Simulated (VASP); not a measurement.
# SnClF (P4/nmm) in VASP: a series of runs, part 2 of 2

VASP 6.6.1.

**4. Single point, PBEsol**

INCAR

```
  PREC = Accurate
  ENCUT = 520
  EDIFF = 1E-6
  ISMEAR = 0
  SIGMA = 0.05
  LREAL = F
  LASPH = T
  NELM = 100
  ALGO = Normal
  ISIF = 2
  LWAVE = F
  LCHARG = T
  GGA = PS
  LELF = T
  LVHAR = T
  NBANDS = 37
```

KPOINTS

```
regular mesh
0
Gamma
  8 8 4
```

POSCAR

```
SnClF
1.0
    4.2779087160      0.0000000000      0.0000000000
    0.0000000000      4.2779087160      0.0000000000
    0.0000000000      0.0000000000      6.2409679490
Sn Cl F
2 2 2
Direct
    0.0000000000      0.5000000000      0.7959391445
    0.5000000000      0.0000000000      0.2040608555
    0.5000000000      0.0000000000      0.6512405411
    0.0000000000      0.5000000000      0.3487594589
    0.5000000000      0.5000000000      0.0000000000
    0.0000000000      0.0000000000      0.0000000000
```

Potentials or basis: VASP PAW PBE potentials, release 64 (Sn_d, Cl, F).

Run with:

```sh
$ cat potpaw_PBE.64/Sn_d/POTCAR potpaw_PBE.64/Cl/POTCAR potpaw_PBE.64/F/POTCAR > POTCAR
$ mpirun -np 1 vasp_std > vasp.out
```

OUTCAR:

```text
PREC = Accurate
   ENCUT = 520
   EDIFF = 1E-6
   ISMEAR = 0
   LREAL = F
   LASPH = T
   NELM = 100
   ISIF = 2
   GGA = PS

 ion  position               nearest neighbor table
   1  0.000  0.500  0.796-   5 2.49   6 2.49   6 2.49   5 2.49   4 2.79   3 3.16   3 3.16   3 3.16
                             3 3.16
   2  0.500  0.000  0.204-   5 2.49   6 2.49   5 2.49   6 2.49   3 2.79   4 3.16   4 3.16   4 3.16
                             4 3.16
   3  0.500  0.000  0.651-   2 2.79   1 3.16   1 3.16   1 3.16   1 3.16
   4  0.000  0.500  0.349-   1 2.79   2 3.16   2 3.16   2 3.16   2 3.16
   5  0.500  0.500  0.000-   1 2.49   2 2.49   2 2.49   1 2.49
   6  0.000  0.000  0.000-   1 2.49   2 2.49   1 2.49   2 2.49

  LATTYP: Found a simple tetragonal cell.
 ALAT       =     4.2779087160
 C/A-ratio  =     1.4588829176

  Lattice vectors:

 A1 = (   4.2779087160,   0.0000000000,   0.0000000000)
 A2 = (   0.0000000000,   4.2779087160,   0.0000000000)
 A3 = (   0.0000000000,   0.0000000000,   6.2409679490)

Analysis of symmetry for initial positions (statically):
=====================================================================
 Subroutine PRICEL returns:
 Original cell was already a primitive cell.

 Routine SETGRP: Setting up the symmetry group for a
 simple tetragonal supercell.

 Subroutine GETGRP returns: Found 16 space group operations
 (whereof  8 operations were pure point group operations)
 out of a pool of 16 trial point group operations.

The static configuration has the point symmetry D_2d.
 The point group associated with its full space group is D_4h.

Analysis of symmetry for dynamics (positions and initial velocities):
=====================================================================
 Subroutine PRICEL returns:
 Original cell was already a primitive cell.

 Routine SETGRP: Setting up the symmetry group for a
 simple tetragonal supercell.

 Subroutine GETGRP returns: Found 16 space group operations
 (whereof  8 operations were pure point group operations)
 out of a pool of 16 trial point group operations.

[... 133 lines left out ...]
   LORBIT       =      0    0 simple, 1 ext, 2 COOP (PROOUT), +10 PAW based schemes
   GGA     = PS    functional components
   LHFCALC =     F    Hartree Fock is set to
   AEXX    =    0.0000 exact exchange contribution
   IVDW    =     0    specifies the selected vdW correction
   LEPSILON=     F    determine dielectric tensor
   LRPA    =     F    only Hartree local field effects (RPA)
 non-spin polarized calculation
 Gauss-broadening in eV      SIGMA  =   0.05
  energy-cutoff  :      520.00
  volume of cell :      114.21
 maximum number of plane-waves:      3112
 NGX is ok and might be reduce to    32
   NGX = 15   NGY = 15   NGZ = 23

 number of electron      56.0000005 magnetization

 Free energy of the ion-electron system (eV)
  ---------------------------------------------------
  ext. energy  EPLUGINS =         0.00000000
  ---------------------------------------------------
  free energy    TOTEN  =       -25.82450689 eV

  energy without entropy =      -25.82450689  energy(sigma->0) =      -25.82450689

 E-fermi :   4.1263     XC(G=0): -10.1084

 val. band max:        3.8827404104   @ k =   0.5000   0.0000   0.5000
 cond. band min:       6.5481243377   @ k =   0.0000   0.0000   0.5000
 fundamental gap:      2.6653839274
 Fermi energy:         4.1262837141

 k-point     1 :       0.0000    0.0000    0.0000
  band No.  band energies     occupation
      1     -18.3573      2.00000
      2     -18.1250      2.00000
      3     -16.2546      2.00000
      4     -16.2511      2.00000
      5     -16.2485      2.00000
      6     -16.2485      2.00000
[... 949 lines left out ...]
     36      13.4095      0.00000
     37      15.2308      0.00000

 [... further k-points ...]

------------------------ aborting loop because EDIFF is reached ----------------------------------------

  FORCE on cell =-STRESS in cart. coord.  units (eV):
  Direction    XX          YY          ZZ          XY          YZ          ZX
  --------------------------------------------------------------------------------------
  -------------------------------------------------------------------------------------
  Total       -1.0431809     -1.0431809      3.1661110      0.0000000      0.0000000      0.0000000
  in kB      -14.6337368    -14.6337368     44.4141895      0.0000000      0.0000000      0.0000000
  external PRESSURE =       5.0489053 kB  Pullay stress =       0.0000000 kB

 VOLUME and BASIS-vectors are now :
 -----------------------------------------------------------------------------
  energy-cutoff  :      520.00
  volume of cell :      114.21
      direct lattice vectors                 reciprocal lattice vectors
     4.277908716  0.000000000  0.000000000     0.233759079  0.000000000  0.000000000
     0.000000000  4.277908716  0.000000000     0.000000000  0.233759079  0.000000000
     0.000000000  0.000000000  6.240967949     0.000000000  0.000000000  0.160231555

 POSITION                                       TOTAL-FORCE (eV/Angst)
 -----------------------------------------------------------------------------------
      0.00000      2.13895      4.96743         0.000000      0.000000      0.213984
      2.13895      0.00000      1.27354         0.000000      0.000000     -0.213984
      2.13895      0.00000      4.06437         0.000000      0.000000      0.182589
      0.00000      2.13895      2.17660         0.000000     -0.000000     -0.182589
      2.13895      2.13895      0.00000        -0.000000      0.000000      0.000000
      0.00000      0.00000      0.00000         0.000000     -0.000000      0.000000
 -----------------------------------------------------------------------------------
    total drift:                                0.000000     -0.000000     -0.000000

  FREE ENERGIE OF THE ION-ELECTRON SYSTEM (eV)
  ---------------------------------------------------
  free  energy   TOTEN  =       -25.8245068854 eV

  energy  without entropy=      -25.8245068854  energy(sigma->0) =      -25.82450689
```

It took 55 s on 1 thread of Intel Xeon 6975P-C (Granite Rapids), shared host; peak memory 0.3 GiB.

What came out:

| Item | Value |
| --- | --- |
| Free energy | -25.8245 eV |
| Pressure | 0.5 GPa |
| Largest force | 0.214 eV/Å |
| Band gap on the k mesh | 2.67 eV (least direct gap 2.76 eV) |

Forces in eV/Å, atoms in the order of the input:
```
Sn   0.000  0.000  0.214
Sn   0.000  0.000 -0.214
Cl   0.000  0.000  0.183
Cl   0.000  0.000 -0.183
F    0.000  0.000  0.000
F    0.000  0.000  0.000
```

Caveat: the stress differs along the axes, from -1 to 4 GPa; the PAW data sets were made with another functional, which shifts forces and pressure a little; spin-orbit coupling is left out, which moves the levels of the heavy elements. A k mesh can miss the band edges.

**5. The runs side by side**

```csv
cell,gap on the mesh (eV),pressure (GPa),largest force (eV/Å)
"a = 3.847, b = 3.847, c = 7.717 Å, 6 atoms",2.18,0.5,0.41
"a = 3.907, b = 3.907, c = 7.481 Å, 6 atoms",2.23,0.2,0.16
"a = 4.278, b = 4.278, c = 6.241 Å, 6 atoms",2.67,0.5,0.21
```

Alike in all rows: task single point; level PBEsol; potentials or basis VASP PAW PBE potentials, release 64 (Sn_d, Cl, F); no spin polarisation; k mesh 8 × 8 × 4; cutoff (eV) 520; smearing gaussian 0.05 eV.

Caveats: the PAW data sets were made with another functional, which shifts forces and pressure a little; spin-orbit coupling is left out, which moves the levels of the heavy elements; the stress differs along the axes, from -1 to 4 GPa (at least some runs).

Absolute energies hang on the potentials; compare differences alone.
